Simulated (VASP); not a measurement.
# LuCd (Pm-3m) in VASP: single point with PBEsol

Aim: the single point of LuCd with PBEsol.

Everything below comes from runs of VASP 6.6.1. Logs are shortened: lines on timing, memory, paths and dates and some standing lists are left out, and cuts for length are marked.

## (1) The cell of the first run

It takes space group Pm-3m (No. 221, cubic). Conventional cell: a = 3.608 Å, b = 3.608 Å, c = 3.608 Å, α = 90.00°, β = 90.00°, γ = 90.00°. Within 4.1 Å of Lu (site symmetry m-3m) lie 8 Cd at 3.12 Å and 6 Lu at 3.61 Å. Cd (site symmetry m-3m) has 8 Lu at 3.12 Å and 6 Cd at 3.61 Å within 4.1 Å.

## (2) Single point, PBEsol

The input, INCAR:

```
SYSTEM = LuCd
PREC     = Accurate       ! precision mode
ENCUT    = 630            ! plane-wave cutoff, eV
EDIFF    = 1E-6           ! SCF threshold, eV
ISMEAR   = -1             ! smearing method
SIGMA    = 0.1            ! smearing width, eV
LREAL    = .False.        ! projectors in reciprocal space
LASPH    = .True.         ! aspherical terms in the spheres
NELM     = 120            ! most SCF steps
ALGO     = Normal         ! electronic algorithm
ISIF     = 2              ! what is computed and relaxed
LWAVE    = .False.        ! write WAVECAR
LCHARG   = .False.        ! write CHGCAR
GGA      = PS             ! functional
NBANDS   = 30             ! bands
GGA_COMPAT= .False.
```

The input, KPOINTS:

```
Automatic mesh
0
Gamma
  14 14 14
  0 0 0
```

The input, POSCAR:

```
LuCd
1.0
    3.6082645194      0.0000000000      0.0000000000
    0.0000000000      3.6082645194      0.0000000000
    0.0000000000      0.0000000000      3.6082645194
Lu Cd
1 1
Direct
    0.5000000000      0.5000000000      0.5000000000
    0.0000000000      0.0000000000      0.0000000000
```

Potentials or basis: VASP PAW PBE potentials, release 64 (Lu, Cd_sv_GW).

The run is started by

```console
cat potpaw_PBE.64/Lu/POTCAR potpaw_PBE.64/Cd_sv_GW/POTCAR > POTCAR
mpirun -np 1 vasp_std > vasp.out
```

OUTCAR:

```text
SYSTEM = LuCd
   PREC = Accurate
   ENCUT = 630
   EDIFF = 1E-6
   ISMEAR = -1
   LREAL = .False.
   LASPH = .True.
   NELM = 120
   ISIF = 2
   GGA = PS

 ion  position               nearest neighbor table
   1  0.500  0.500  0.500-   2 3.12   2 3.12   2 3.12   2 3.12   2 3.12   2 3.12   2 3.12   2 3.12

   2  0.000  0.000  0.000-   1 3.12   1 3.12   1 3.12   1 3.12   1 3.12   1 3.12   1 3.12   1 3.12

  LATTYP: Found a simple cubic cell.
 ALAT       =     3.6082645194

  Lattice vectors:

 A1 = (   3.6082645194,   0.0000000000,   0.0000000000)
 A2 = (   0.0000000000,   3.6082645194,   0.0000000000)
 A3 = (   0.0000000000,   0.0000000000,   3.6082645194)

Analysis of symmetry for initial positions (statically):
=====================================================================
 Subroutine PRICEL returns:
 Original cell was already a primitive cell.

 Routine SETGRP: Setting up the symmetry group for a
 simple cubic supercell.

 Subroutine GETGRP returns: Found 48 space group operations
 (whereof 48 operations were pure point group operations)
 out of a pool of 48 trial point group operations.

The static configuration has the point symmetry O_h .

Analysis of symmetry for dynamics (positions and initial velocities):
=====================================================================
 Subroutine PRICEL returns:
 Original cell was already a primitive cell.

 Routine SETGRP: Setting up the symmetry group for a
 simple cubic supercell.

 Subroutine GETGRP returns: Found 48 space group operations
 (whereof 48 operations were pure point group operations)
 out of a pool of 48 trial point group operations.

The dynamic configuration has the point symmetry O_h .

 Subroutine INISYM returns: Found 48 space group operations
 (whereof 48 operations are pure point group operations),
 and found     1 'primitive' translations

----------------------------------------------------------------------------------------

                                     Primitive cell

  volume of cell :      46.9781

  direct lattice vectors                    reciprocal lattice vectors
     3.608264519  0.000000000  0.000000000     0.277141544  0.000000000  0.000000000
     0.000000000  3.608264519  0.000000000     0.000000000  0.277141544  0.000000000
     0.000000000  0.000000000  3.608264519     0.000000000  0.000000000  0.277141544

  length of vectors
     3.608264519  3.608264519  3.608264519     0.277141544  0.277141544  0.277141544

  position of ions in fractional coordinates (direct lattice)
     0.500000000  0.500000000  0.500000000
     0.000000000  0.000000000  0.000000000

  ion indices of the primitive-cell ions
   primitive index   ion index
                 1           1
                 2           2

----------------------------------------------------------------------------------------

 KPOINTS: Automatic mesh

Automatic generation of k-mesh.
 Grid dimensions read from file:
 generate k-points for:   14   14   14

 Generating k-lattice:

  Cartesian coordinates                     Fractional coordinates (reciprocal lattice)
     0.019795825  0.000000000  0.000000000     0.071428571  0.000000000  0.000000000
     0.000000000  0.019795825  0.000000000     0.000000000  0.071428571  0.000000000
     0.000000000  0.000000000  0.019795825     0.000000000  0.000000000  0.071428571

  Length of vectors
     0.019795825  0.019795825  0.019795825

  Shift w.r.t. Gamma in fractional coordinates (k-lattice)
     0.000000000  0.000000000  0.000000000

 Subroutine IBZKPT returns following result:
 ===========================================

 Found    120 irreducible k-points:

 Following reciprocal coordinates:
            Coordinates               Weight
  0.000000  0.000000  0.000000      1.000000
  0.071429  0.000000  0.000000      6.000000
  0.142857  0.000000  0.000000      6.000000
  0.214286  0.000000  0.000000      6.000000
  0.285714  0.000000  0.000000      6.000000
  0.357143  0.000000  0.000000      6.000000
[... 16 lines left out ...]
  0.285714  0.214286  0.000000     24.000000
  0.357143  0.214286  0.000000     24.000000
 [... further k-points ...]
   k-points           NKPTS =    120   k-points in BZ     NKDIM =    120   number of bands    NBANDS=     30
   number of dos      NEDOS =    301   number of ions     NIONS =      2
   total plane-waves  NPLWV =  27000
   dimension x,y,z NGX =    30 NGY =   30 NGZ =   30
   dimension x,y,z NGXF=    60 NGYF=   60 NGZF=   60
   ions per type =               1   1
   NGX,Y,Z   is equivalent  to a cutoff of  13.82, 13.82, 13.82 a.u.
   NGXF,Y,Z  is equivalent  to a cutoff of  27.64, 27.64, 27.64 a.u.
 SYSTEM =  LuCd
   PREC   = accura    normal or accurate (medium, high low for compatibility)
   ISTART =      0    job   : 0-new  1-cont  2-samecut
   ICHARG =      2    charge: 1-file 2-atom 10-const
   ISPIN  =      1    spin polarized calculation?
   LNONCOLLINEAR =      F non collinear calculations
   LSORBIT =      F    spin-orbit coupling
   LASPH  =      T    aspherical Exc in radial PAW
   ENCUT  =  630.0 eV  46.30 Ry    6.80 a.u.   7.38  7.38  7.38*2*pi/ulx,y,z
   NELM   =    120;   NELMIN=  2; NELMDL= -5     # of ELM steps
   EDIFF  = 0.1E-05   stopping-criterion for ELM
   LREAL  =      F    real-space projection
[... 7 lines left out ...]
   TEBEG  =    0.0;   TEEND  =   0.0 temperature during run
   PSTRESS=    0.0 pullay stress
   NELECT =      45.0000    total number of electrons
   NUPDOWN=      -1.0000    fix difference up-down
   EMIN   =  10.00;   EMAX   =-10.00  energy-range for DOS
   EFERMI =   0.00;   METHOD = LEGACY
   ISMEAR =    -1;   SIGMA  =   0.10  broadening in eV -4-tet -1-fermi 0-gaus
   EFERMI_NEDOS =   21; number of points for ismear=-14 and -15
   IALGO  =     38    algorithm
   IMIX   =      4    mixing-type and parameters
     AMIX     =   0.40;   BMIX     =  1.00
     AMIX_MAG =   1.60;   BMIX_MAG =  1.00
  volume/ion in A,a.u.               =      23.49       158.51
  Fermi-wavevector in a.u.,A,eV,Ry     =   1.613791  3.049623 35.433946  2.604322
  Thomas-Fermi vector in A             =   2.708804
   LORBIT       =      0    0 simple, 1 ext, 2 COOP (PROOUT), +10 PAW based schemes
   GGA     = PS    functional components
   LHFCALC =     F    Hartree Fock is set to
   AEXX    =    0.0000 exact exchange contribution
   IVDW    =     0    specifies the selected vdW correction
   LEPSILON=     F    determine dielectric tensor
   LRPA    =     F    only Hartree local field effects (RPA)
 non-spin polarized calculation
  energy-cutoff  :      630.00
  volume of cell :       46.98
 maximum number of plane-waves:      1743
 NGX is ok and might be reduce to    30
   NGX = 15   NGY = 15   NGZ = 15

 number of electron      45.0000010 magnetization

 Free energy of the ion-electron system (eV)
  ---------------------------------------------------
  ext. energy  EPLUGINS =         0.00000000
  ---------------------------------------------------
  free energy    TOTEN  =        -6.84376260 eV

  energy without entropy =       -6.79308932  energy(sigma->0) =       -6.81842596

 E-fermi :   4.4622     XC(G=0): -11.4914

 val. band max:        4.4616903080   @ k =   0.2857   0.2143   0.0000
 cond. band min:       4.4671652287   @ k =   0.1429   0.0000   0.0000
 fundamental gap:      0.0054749207
 Fermi energy:         4.4622492404

 k-point     1 :       0.0000    0.0000    0.0000
  band No.  band energies     occupation
      1     -98.1934      2.00000
      2     -59.2477      2.00000
      3     -59.2477      2.00000
      4     -59.2477      2.00000
      5     -52.1547      2.00000
      6     -22.7397      2.00000
[... 22 lines left out ...]
     29       9.1436      0.00000
     30      13.0371      0.00000

 k-point     2 :       0.0714    0.0000    0.0000
  band No.  band energies     occupation
      1     -98.1934      2.00000
      2     -59.2478      2.00000
      3     -59.2477      2.00000
      4     -59.2477      2.00000
      5     -52.1544      2.00000
      6     -22.7490      2.00000
[... 22 lines left out ...]
     29       9.8586      0.00000
     30      13.4152      0.00000

 k-point     3 :       0.1429    0.0000    0.0000
  band No.  band energies     occupation
      1     -98.1934      2.00000
      2     -59.2481      2.00000
      3     -59.2476      2.00000
      4     -59.2476      2.00000
      5     -52.1536      2.00000
      6     -22.7748      2.00000
[... 22 lines left out ...]
     29      10.7130      0.00000
     30      14.1330      0.00000

 k-point     4 :       0.2143    0.0000    0.0000
  band No.  band energies     occupation
      1     -98.1934      2.00000
      2     -59.2486      2.00000
      3     -59.2476      2.00000
      4     -59.2476      2.00000
      5     -52.1525      2.00000
      6     -22.8119      2.00000
[... 22 lines left out ...]
     29      11.6087      0.00000
     30      14.7713      0.00000

 k-point     5 :       0.2857    0.0000    0.0000
  band No.  band energies     occupation
      1     -98.1933      2.00000
      2     -59.2492      2.00000
      3     -59.2475      2.00000
      4     -59.2475      2.00000
      5     -52.1512      2.00000
      6     -22.8528      2.00000
[... 22 lines left out ...]
     29      12.5412      0.00000
     30      14.1118      0.00000
[... 526 lines left out ...]
     29      13.1624      0.00000
     30      13.7663      0.00000

 k-point    22 :       0.2143    0.2143    0.0000
  band No.  band energies     occupation
      1     -98.1933      2.00000
      2     -59.2486      2.00000
      3     -59.2485      2.00000
      4     -59.2475      2.00000
      5     -52.1504      2.00000
      6     -22.8079      2.00000
[... 22 lines left out ...]
     29      12.8421      0.00000
     30      14.5841      0.00000

 k-point    23 :       0.2857    0.2143    0.0000
  band No.  band energies     occupation
      1     -98.1933      2.00000
      2     -59.2491      2.00000
      3     -59.2485      2.00000
      4     -59.2475      2.00000
      5     -52.1492      2.00000
      6     -22.8446      2.00000
[... 22 lines left out ...]
     29      13.4584      0.00000
     30      14.1380      0.00000

 k-point    24 :       0.3571    0.2143    0.0000
  band No.  band energies     occupation
      1     -98.1933      2.00000
      2     -59.2496      2.00000
      3     -59.2484      2.00000
      4     -59.2474      2.00000
      5     -52.1481      2.00000
      6     -22.8799      2.00000
[... 22 lines left out ...]
     29      13.6278      0.00000
     30      14.0712      0.00000

 [... further k-points ...]

------------------------ aborting loop because EDIFF is reached ----------------------------------------

  FORCE on cell =-STRESS in cart. coord.  units (eV):
  Direction    XX          YY          ZZ          XY          YZ          ZX
  --------------------------------------------------------------------------------------
  -------------------------------------------------------------------------------------
  Total        0.0101856      0.0101856      0.0101856     -0.0000000     -0.0000000     -0.0000000
  in kB        0.3473792      0.3473792      0.3473792     -0.0000000     -0.0000000     -0.0000000
  external PRESSURE =       0.3473792 kB  Pullay stress =       0.0000000 kB

 VOLUME and BASIS-vectors are now :
 -----------------------------------------------------------------------------
  energy-cutoff  :      630.00
  volume of cell :       46.98
      direct lattice vectors                 reciprocal lattice vectors
     3.608264519  0.000000000  0.000000000     0.277141544  0.000000000  0.000000000
     0.000000000  3.608264519  0.000000000     0.000000000  0.277141544  0.000000000
     0.000000000  0.000000000  3.608264519     0.000000000  0.000000000  0.277141544

 POSITION                                       TOTAL-FORCE (eV/Angst)
 -----------------------------------------------------------------------------------
      1.80413      1.80413      1.80413         0.000000      0.000000      0.000000
      0.00000      0.00000      0.00000         0.000000      0.000000      0.000000
 -----------------------------------------------------------------------------------
    total drift:                                0.000000      0.000000      0.000000

  FREE ENERGIE OF THE ION-ELECTRON SYSTEM (eV)
  ---------------------------------------------------
  free  energy   TOTEN  =        -6.8437625957 eV

  energy  without entropy=       -6.7930893177  energy(sigma->0) =       -6.81842596
```

Run time: 86 s. Hardware: 1 thread of Intel Xeon 6975P-C (Granite Rapids), shared host; peak memory 0.39 GiB.

Results:

```yaml
Free_energy: -6.8438 eV
Pressure: 0.0 GPa
Band_gap_on_the_k_mesh: zero (an odd number of electrons rules out a gap without spin polarisation)
```

Levels at points of the mesh, in eV from the Fermi level:
| k point | band 21 | band 22 | band 23 | band 24 | band 25 | band 26 |
| --- | --- | --- | --- | --- | --- | --- |
| (0.00, 0.00, 0.00) | -5.28 | 0.25 | 0.25 | 4.48 | 4.48 | 4.48 |
| (0.50, 0.00, 0.00) | -4.30 | -4.20 | 0.35 | 1.47 | 1.47 | 4.36 |
| (0.50, 0.50, 0.00) | -3.65 | -0.69 | -0.69 | -0.12 | 3.14 | 3.14 |
| (0.50, 0.50, 0.50) | -1.85 | -1.85 | -1.85 | 0.50 | 4.68 | 4.68 |

Caveat: the PAW data sets were made with another functional, which shifts forces and pressure a little; spin-orbit coupling is left out, which moves the levels of the heavy elements.
